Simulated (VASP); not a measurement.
# Band gap of BiTeBr at several levels of theory, part 2 of 3

How does the band gap of BiTeBr depend on the functional? The starting structure is a computed structure from the Materials Project. The atoms were first relaxed with LDA in that cell, in a run that isn't shown, and the relaxed structure is the one below. Meshes and data sets differ where the inputs say so.

VASP 6.6.1.

Results so far: LDA 1.095 eV; PBE 1.232 eV; r2SCAN 1.527 eV.

## 5. Bands with TB-mBJ

Level of this step: TB-mBJ; plane waves and PAW (Bi_d, Te, Br) (VASP).

TB-mBJ is a local potential fitted to gaps: it costs far less than a hybrid but gives no energy. Its energies, forces and stress mean nothing.

The input, INCAR:

```
SYSTEM = BiTeBr
PREC = Accurate
ENCUT = 350
EDIFF = 1E-06
NELM = 150
ISMEAR = 0
SIGMA = 0.03
LREAL = .FALSE.
ALGO = Normal
METAGGA = MBJ
LASPH = .TRUE.
NBANDS = 27
LORBIT = 11
LWAVE = .FALSE.
LCHARG = .FALSE.
KPAR = 4
```

The input, POSCAR:

```
BiTeBr
1.0
    4.3096251506      0.0000000000      0.0000000000
   -2.1548125753      3.7322448612      0.0000000000
    0.0000000000      0.0000000000      6.8077732200
Bi Te Br
1 1 1
Direct
    0.0000000000      0.0000000000      0.0043667971
    0.3333333333      0.6666666667      0.2563603886
    0.6666666667      0.3333333333      0.7392728142
```

The input, KPOINTS:

```
Automatic mesh
0
Gamma
6 6 4
0 0 0
```

The input, KPOINTS_OPT:

```
Line mode
10
Line-mode
Reciprocal
  0.00000000   0.00000000   0.00000000 GAMMA
  0.50000000   0.00000000   0.00000000 M

  0.50000000   0.00000000   0.00000000 M
  0.33333333   0.33333333   0.00000000 K

  0.33333333   0.33333333   0.00000000 K
  0.00000000   0.00000000   0.00000000 GAMMA

  0.00000000   0.00000000   0.00000000 GAMMA
  0.00000000   0.00000000   0.50000000 A

  0.00000000   0.00000000   0.50000000 A
  0.50000000   0.00000000   0.50000000 L

  0.50000000   0.00000000   0.50000000 L
  0.33333333   0.33333333   0.50000000 H

  0.33333333   0.33333333   0.50000000 H
  0.00000000   0.00000000   0.50000000 A

  0.50000000   0.00000000   0.50000000 L
  0.50000000   0.00000000   0.00000000 M

  0.33333333   0.33333333   0.00000000 K
  0.33333333   0.33333333   0.50000000 H
```

PAW data sets: Bi_d, Te and Br (PBE family, release 64).

Launch:

```sh
mpirun -np 4 vasp_std
```

The log of the run:

```text
[banner, memory and clock lines left out]
running    4 mpi-ranks, on    1 nodes
[...]
[... a notice as in an earlier step ...]

 LDA part: xc-table for (None), standard interpolation
 POSCAR, INCAR and KPOINTS ok, starting setup
[...]
entering main loop
       N       E                     dE             d eps       ncg     rms          rms(c)
DAV:   1     0.185813162270E+04    0.18581E+04   -0.97461E+03  1312   0.714E+02
DAV:   2     0.166748476080E+04   -0.19065E+03   -0.18108E+03  1471   0.223E+02
DAV:   3     0.164902719070E+04   -0.18458E+02   -0.18304E+02  1585   0.801E+01
DAV:   4     0.164852488230E+04   -0.50231E+00   -0.50196E+00  1556   0.153E+01
[...]
DAV:   8     0.164898894397E+04   -0.49146E-01   -0.83203E-01  1326   0.311E+00    0.962E+00
DAV:   9     0.164985375816E+04    0.86481E+00   -0.68922E-01  1349   0.384E+00    0.109E+01
DAV:  10     0.165047522113E+04    0.62146E+00   -0.56410E-01  1404   0.362E+00    0.146E+01
[... 108 further cycles ...]
[...]
|     density mixing parameters otherwise.                                    |
|                                                                             |

   1 F= 0.16817597E+04 E0= 0.16817597E+04  d E =-.413099E-37
 Start KPOINTS_OPT (optional k-point list driver)
k-point batch [1-24\90]
       N       E                     dE             ncg
DAV:   1     0.442105558392E+04   -0.81995E+04     1944
DAV:   2    -0.114827872226E+04   -0.55693E+04     2044
DAV:   3    -0.198168691556E+04   -0.83341E+03     2264
DAV:   4    -0.203743247973E+04   -0.55746E+02     2304
[...]
DAV:  10    -0.204218674302E+04   -0.33155E-04     2424
DAV:  11    -0.204218674660E+04   -0.35799E-05     2016
DAV:  12    -0.204218674707E+04   -0.47639E-06     1816
[...]
k-point batch [73-90\90]
       N       E                     dE             ncg
DAV:   1     0.550710689467E+04   -0.94526E+04     1458
DAV:   2     0.136885145082E+04   -0.41383E+04     1570
DAV:   3     0.742315612926E+03   -0.62654E+03     1728
DAV:   4     0.704843895964E+03   -0.37472E+02     1744
[...]
DAV:  10     0.701808950079E+03   -0.19368E-04     1824
DAV:  11     0.701808948019E+03   -0.20604E-05     1512
DAV:  12     0.701808947745E+03   -0.27360E-06     1320
```

Elapsed: 5.7 min, on 4 MPI ranks of Intel Xeon Platinum 8375C at 2.90GHz (Ice Lake), shared host; peak memory 0.91 GiB.

From OUTCAR (step 5):

```text
  Total       30.3874289     30.3874289     88.1440938      0.0000000      0.0000000      0.0000000
  in kB      444.6208575    444.6208575   1289.7011700      0.0000000      0.0000000      0.0000000
  external PRESSURE =     726.3142950 kB  Pullay stress =       0.0000000 kB

 POSITION                                       TOTAL-FORCE (eV/Angst)
 -----------------------------------------------------------------------------------
      0.00000      0.00000      0.02973         0.000000     -0.000000     44.323814
     -0.00000      2.48816      1.74524         0.000000      0.000000      1.704822
      2.15481      1.24408      5.03280        -0.000000     -0.000000    -46.028636
 -----------------------------------------------------------------------------------
    total drift:                               -0.024150      0.014276   -177.237354

  FREE ENERGIE OF THE ION-ELECTRON SYSTEM (eV)
  ---------------------------------------------------
  free  energy   TOTEN  =      1681.7596906327 eV

  energy  without entropy=     1681.7596906327  energy(sigma->0) =     1681.75969063

[... 2 parts as in an earlier step ...]

[... 1 further part left out ...]
[key lines of the parts left out:]
E-fermi :  10.1341
```

The log as kept lacks single lines of electronic cycles.

The electronic loop didn't reach EDIFF within its 150 cycles (NELM).

## 6. Bands with LDA + spin-orbit coupling

Spin-orbit coupling is switched on in this step.

The input, INCAR:

```
SYSTEM = BiTeBr
PREC = Accurate
ENCUT = 350
EDIFF = 1E-06
NELM = 100
ISMEAR = 0
SIGMA = 0.03
LREAL = .FALSE.
ALGO = Normal
GGA = CA
LNONCOLLINEAR = .TRUE.
MAGMOM = 0 0 0 0 0 0 0 0 0
NBANDS = 40
GGA_COMPAT = .FALSE.
LASPH = .TRUE.
LSORBIT = .TRUE.
LORBIT = 11
LWAVE = .FALSE.
LCHARG = .FALSE.
KPAR = 4
```

POSCAR is that of step 5.

KPOINTS is that of step 5.

KPOINTS_OPT is that of step 5.

The projector-augmented-wave data sets are Bi_d, Te and Br (LDA family, release 64).

Launch:

```sh
mpirun -np 4 vasp_ncl
```

The log of the run:

```text
[... set-up lines as in an earlier step ...]
 entering main loop
       N       E                     dE             d eps       ncg     rms          rms(c)
DAV:   1     0.220425732763E+03    0.22043E+03   -0.10138E+04  3272   0.978E+02
DAV:   2     0.116259876729E+02   -0.20880E+03   -0.20146E+03  3592   0.290E+02
DAV:   3    -0.119681092014E+02   -0.23594E+02   -0.23284E+02  3984   0.118E+02
DAV:   4    -0.128209046803E+02   -0.85280E+00   -0.85146E+00  3888   0.268E+01
[...]
DAV:  12    -0.126065177849E+02   -0.37575E-05   -0.15537E-05  3416   0.254E-02    0.162E-02
DAV:  13    -0.126065190402E+02   -0.12553E-05   -0.51724E-06  3704   0.132E-02    0.304E-03
DAV:  14    -0.126065189698E+02    0.70354E-07   -0.39438E-07  2464   0.528E-03
   1 F= -.12606519E+02 E0= -.12606519E+02  d E =-.254217E-11  mag=     0.0000     0.0000     0.0000
 Start KPOINTS_OPT (optional k-point list driver)
k-point batch [1-40\90]
       N       E                     dE             ncg
DAV:   1     0.165382995607E+03   -0.13141E+05     3304
DAV:   2    -0.826801040343E+04   -0.84334E+04     3640
DAV:   3    -0.922304333309E+04   -0.95503E+03     3904
DAV:   4    -0.925935826381E+04   -0.36315E+02     3888
DAV:   5    -0.926083497916E+04   -0.14767E+01     4888
DAV:   6    -0.926085515465E+04   -0.20175E-01     4168
DAV:   7    -0.926085579931E+04   -0.64466E-03     4872
DAV:   8    -0.926085580929E+04   -0.99805E-05     3784
DAV:   9    -0.926085580963E+04   -0.33786E-06     2456
[...]
k-point batch [81-90\90]
       N       E                     dE             ncg
DAV:   1     0.173952793307E+05   -0.72968E+04      816
DAV:   2     0.153390589849E+05   -0.20562E+04      912
DAV:   3     0.151103932681E+05   -0.22867E+03     1000
DAV:   4     0.151025070761E+05   -0.78862E+01      976
DAV:   5     0.151022229537E+05   -0.28412E+00     1144
DAV:   6     0.151022196057E+05   -0.33480E-02     1040
DAV:   7     0.151022194857E+05   -0.11996E-03     1152
DAV:   8     0.151022194837E+05   -0.20441E-05      936
DAV:   9     0.151022194836E+05   -0.80028E-07      568
```

The job ended after 2.2 min (4 MPI ranks; peak memory 1.8 GiB).

OUTCAR, selected parts (step 6):

```text
  Total       -0.9888174     -0.9888174     -0.8311962      0.0000000      0.0000000      0.0000000
  in kB      -14.4681162    -14.4681162    -12.1618433      0.0000000      0.0000000      0.0000000
  external PRESSURE =     -13.6993586 kB  Pullay stress =       0.0000000 kB

 POSITION                                       TOTAL-FORCE (eV/Angst)
 -----------------------------------------------------------------------------------
      0.00000      0.00000      0.02973         0.000000     -0.000000      0.014648
     -0.00000      2.48816      1.74524         0.000000     -0.000000      0.072907
      2.15481      1.24408      5.03280        -0.000000      0.000000     -0.087555
 -----------------------------------------------------------------------------------
    total drift:                                0.000000     -0.000000     -0.001449

  FREE ENERGIE OF THE ION-ELECTRON SYSTEM (eV)
  ---------------------------------------------------
  free  energy   TOTEN  =       -12.6065189698 eV

  energy  without entropy=      -12.6065189698  energy(sigma->0) =      -12.60651897

 magnetization (x)
# of ion       s       p       d       tot
------------------------------------------
    1        0.000   0.000   0.000   0.000
    2        0.000   0.000  -0.000   0.000
    3        0.000   0.000   0.000   0.000
--------------------------------------------------
tot          0.000   0.000   0.000   0.000

 magnetization (y)
# of ion       s       p       d       tot
------------------------------------------
    1        0.000   0.000   0.000   0.000
    2        0.000   0.000   0.000   0.000
    3        0.000   0.000   0.000   0.000
--------------------------------------------------
tot          0.000   0.000   0.000   0.000

 magnetization (z)
# of ion       s       p       d       tot
------------------------------------------
    1        0.000  -0.000   0.000  -0.000
    2       -0.000   0.000   0.000  -0.000
    3        0.000   0.000   0.000   0.000
--------------------------------------------------
tot         -0.000  -0.000   0.000  -0.000

[... 1 part as in an earlier step ...]

[... 2 further parts left out ...]
[key lines of the parts left out:]
E-fermi :   3.0548
```

LDA + spin-orbit coupling gives a least gap of 0.474 eV, and a least direct gap of 0.568 eV. The least gap is -0.622 eV from that of LDA.

## 7. Bands with r2SCAN + spin-orbit coupling

Edit INCAR of step 6 so:

```diff
@@ -9,3 +9,4 @@
 ALGO = Normal
-GGA = CA
+METAGGA = R2SCAN
+LASPH = .TRUE.
 LNONCOLLINEAR = .TRUE.
@@ -14,3 +15,2 @@
 GGA_COMPAT = .FALSE.
-LASPH = .TRUE.
 LSORBIT = .TRUE.
```

POSCAR is that of step 6.

KPOINTS is that of step 6.

KPOINTS_OPT is that of step 6.

The projector-augmented-wave data sets are Bi_d, Te and Br (PBE family, release 64).

Launch:

```sh
mpirun -np 4 vasp_ncl
```

The log of the run:

```text
[... set-up lines as in an earlier step ...]
 entering main loop
       N       E                     dE             d eps       ncg     rms          rms(c)
DAV:   1     0.133033974022E+03    0.13303E+03   -0.10341E+04  3272   0.999E+02
DAV:   2    -0.807077858651E+02   -0.21374E+03   -0.20626E+03  3576   0.297E+02
DAV:   3    -0.104797642852E+03   -0.24090E+02   -0.23766E+02  3936   0.121E+02
DAV:   4    -0.105679409915E+03   -0.88177E+00   -0.88032E+00  4008   0.276E+01
[...]
DAV:  12    -0.995949276936E+02   -0.17769E-04   -0.51284E-05  3912   0.653E-02    0.253E-02
DAV:  13    -0.995949365767E+02   -0.88830E-05   -0.16047E-05  4000   0.345E-02    0.920E-03
DAV:  14    -0.995949367498E+02   -0.17315E-06   -0.16832E-06  3232   0.130E-02
   1 F= -.99594937E+02 E0= -.99594937E+02  d E =-.169420E-25  mag=     0.0000     0.0000     0.0000
 Start KPOINTS_OPT (optional k-point list driver)
k-point batch [1-40\90]
       N       E                     dE             ncg
DAV:   1    -0.277653449016E+01   -0.13309E+05     3304
DAV:   2    -0.877617830989E+04   -0.87734E+04     3680
DAV:   3    -0.974413662139E+04   -0.96796E+03     3824
DAV:   4    -0.977949945562E+04   -0.35363E+02     3960
DAV:   5    -0.978089114338E+04   -0.13917E+01     4848
DAV:   6    -0.978091236294E+04   -0.21220E-01     4200
DAV:   7    -0.978091306850E+04   -0.70556E-03     4832
DAV:   8    -0.978091308107E+04   -0.12574E-04     3912
DAV:   9    -0.978091308145E+04   -0.37513E-06     2448
[...]
k-point batch [81-90\90]
       N       E                     dE             ncg
DAV:   1     0.173479475696E+05   -0.73441E+04      816
DAV:   2     0.152126827373E+05   -0.21353E+04      912
DAV:   3     0.149790295760E+05   -0.23365E+03     1000
DAV:   4     0.149713282446E+05   -0.77013E+01      992
DAV:   5     0.149711063962E+05   -0.22185E+00     1112
DAV:   6     0.149711026513E+05   -0.37449E-02     1048
DAV:   7     0.149711025354E+05   -0.11587E-03     1128
DAV:   8     0.149711025326E+05   -0.28234E-05      992
DAV:   9     0.149711025325E+05   -0.71868E-07      536
```

The job ended after 10 min (4 MPI ranks; peak memory 2 GiB).

Parts of OUTCAR (step 7):

```text
  Total        0.5660810      0.5660810      0.7322890     -0.0000000     -0.0000000      0.0000000
  in kB        8.2827486      8.2827486     10.7146593     -0.0000000     -0.0000000      0.0000000
  external PRESSURE =       9.0933855 kB  Pullay stress =       0.0000000 kB

 POSITION                                       TOTAL-FORCE (eV/Angst)
 -----------------------------------------------------------------------------------
      0.00000      0.00000      0.02973        -0.000000      0.000000      0.070522
     -0.00000      2.48816      1.74524         0.000000     -0.000000      0.220026
      2.15481      1.24408      5.03280        -0.000000     -0.000000     -0.290548
 -----------------------------------------------------------------------------------
    total drift:                                0.000000     -0.000000     -0.000577

  FREE ENERGIE OF THE ION-ELECTRON SYSTEM (eV)
  ---------------------------------------------------
  free  energy   TOTEN  =       -99.5949367498 eV

  energy  without entropy=      -99.5949367498  energy(sigma->0) =      -99.59493675

 magnetization (x)
# of ion       s       p       d       tot
------------------------------------------
    1        0.000   0.000   0.000   0.000
    2        0.000   0.000  -0.000   0.000
    3        0.000   0.000   0.000   0.000
--------------------------------------------------
tot          0.000   0.000  -0.000   0.000

 magnetization (z)
# of ion       s       p       d       tot
------------------------------------------
    1        0.000   0.000   0.000   0.000
    2        0.000   0.000   0.000   0.000
    3        0.000   0.000   0.000   0.000
--------------------------------------------------
tot          0.000   0.000   0.000   0.000

[... 3 parts as in an earlier step ...]

[... 1 further part left out ...]
[key lines of the parts left out:]
E-fermi :   3.1099
```

r2SCAN + spin-orbit coupling gives a least gap of 0.771 eV, and a least direct gap of 0.865 eV. The least gap is -0.756 eV from that of r2SCAN.

## 8. Bands with TB-mBJ + spin-orbit coupling

Edit INCAR of step 7 so:

```diff
@@ -4,3 +4,3 @@
 EDIFF = 1E-06
-NELM = 100
+NELM = 150
 ISMEAR = 0
@@ -9,3 +9,3 @@
 ALGO = Normal
-METAGGA = R2SCAN
+METAGGA = MBJ
 LASPH = .TRUE.
```

POSCAR is that of step 7.

KPOINTS is that of step 7.

KPOINTS_OPT is that of step 7.

Launch:

```sh
mpirun -np 4 vasp_ncl
```

The log of the run:

```text
[... set-up lines as in an earlier step ...]
 entering main loop
       N       E                     dE             d eps       ncg     rms          rms(c)
DAV:   1     0.188072565046E+04    0.18807E+04   -0.10157E+04  3280   0.979E+02
DAV:   2     0.167199369513E+04   -0.20873E+03   -0.20147E+03  3568   0.290E+02
DAV:   3     0.164857383145E+04   -0.23420E+02   -0.23090E+02  3984   0.118E+02
DAV:   4     0.164771746318E+04   -0.85637E+00   -0.85511E+00  4096   0.265E+01
[...]
DAV:   8     0.164824822891E+04   -0.10907E-01   -0.86652E-01  3304   0.450E+00    0.955E+00
DAV:   9     0.164908880528E+04    0.84058E+00   -0.47361E-01  3432   0.487E+00    0.105E+01
DAV:  10     0.164971154295E+04    0.62274E+00   -0.56854E-01  3664   0.480E+00    0.137E+01
[... 130 further cycles ...]
DAV: 141     0.170260713664E+04    0.41496E+01   -0.16330E+02  3208   0.593E+02    0.119E+02
DAV: 142     0.170375836807E+04    0.11512E+01   -0.94320E+01  4064   0.270E+02    0.115E+02
DAV: 143     0.170565419943E+04    0.18958E+01   -0.96437E+01  3736   0.687E+02    0.114E+02
[...]
DAV: 150     0.170742265982E+04   -0.40216E+01   -0.56133E+01  4608   0.139E+02
 [... a notice as in an earlier step ...]

   1 F= 0.17074227E+04 E0= 0.17074227E+04  d E =-.109846E-04  mag=     0.0000     0.0000     0.0000
 Start KPOINTS_OPT (optional k-point list driver)
k-point batch [1-40\90]
       N       E                     dE             ncg
DAV:   1     0.109420781120E+05   -0.23644E+04     6320
DAV:   2    -0.165737695490E+03   -0.11108E+05     5744
DAV:   3    -0.213824744110E+04   -0.19725E+04     6064
DAV:   4    -0.236812556456E+04   -0.22988E+03     6016
[...]
DAV:  34    -0.243282694966E+04   -0.31109E-05     3520
DAV:  35    -0.243282695088E+04   -0.12214E-05     3520
DAV:  36    -0.243282695138E+04   -0.50537E-06     3520
[...]
k-point batch [81-90\90]
       N       E                     dE             ncg
DAV:   1     0.201080611668E+05   -0.45840E+04     1600
DAV:   2     0.173852639205E+05   -0.27228E+04     1416
DAV:   3     0.169172410534E+05   -0.46802E+03     1560
DAV:   4     0.168678399562E+05   -0.49401E+02     1512
[...]
DAV:  32     0.168536049826E+05   -0.39961E-05      880
DAV:  33     0.168536049810E+05   -0.15839E-05      880
DAV:  34     0.168536049804E+05   -0.63854E-06      880
```

Wall time 30 min (4 MPI ranks); peak memory 2.2 GiB.

Parts of OUTCAR (step 8):

```text
  Total      142.2824098    142.2824098    186.2940331      0.0000000      0.0000000     -0.0000000
  in kB     2081.8387537   2081.8387537   2725.8052350      0.0000000      0.0000000     -0.0000000
  external PRESSURE =    2296.4942475 kB  Pullay stress =       0.0000000 kB

 POSITION                                       TOTAL-FORCE (eV/Angst)
 -----------------------------------------------------------------------------------
      0.00000      0.00000      0.02973         0.000000     -0.000000     -1.309499
     -0.00000      2.48816      1.74524         0.000000      0.000000     -1.012483
      2.15481      1.24408      5.03280        -0.000000      0.000000      2.321982
 -----------------------------------------------------------------------------------
    total drift:                                0.000073     -0.000042     -9.735488

  FREE ENERGIE OF THE ION-ELECTRON SYSTEM (eV)
  ---------------------------------------------------
  free  energy   TOTEN  =      1707.4226598215 eV

  energy  without entropy=     1707.4226708061  energy(sigma->0) =     1707.42266531

 magnetization (x)
# of ion       s       p       d       tot
------------------------------------------
    1        0.000   0.000   0.000   0.000
    2        0.000  -0.000   0.000  -0.000
    3       -0.000   0.000   0.000  -0.000
--------------------------------------------------
tot         -0.000   0.000   0.000   0.000

 magnetization (z)
# of ion       s       p       d       tot
------------------------------------------
    1        0.000   0.000   0.000   0.000
    2       -0.000  -0.000   0.000  -0.000
    3        0.000  -0.000   0.000  -0.000
--------------------------------------------------
tot         -0.000  -0.000   0.000  -0.000

[... 3 parts as in an earlier step ...]

[... 1 further part left out ...]
[key lines of the parts left out:]
E-fermi :  12.9421
```

The log as kept lacks single lines of electronic cycles.

The electronic loop didn't reach EDIFF within its 150 cycles (NELM).

(Continued in part 3 of 3.)

[Lines on the potential files, build, host, timing and source positions are cut from VASP's logs without a mark.]

[Logs are printed without paths, hosts, clocks, repeated set-up lines and the standing remarks that a program may print on its own settings, such as how far it seeks lower states.]

[Hosts, paths, dates, database ids (printed as entryN), source tags and the programs' standing remarks are cut or masked in the printed files.]
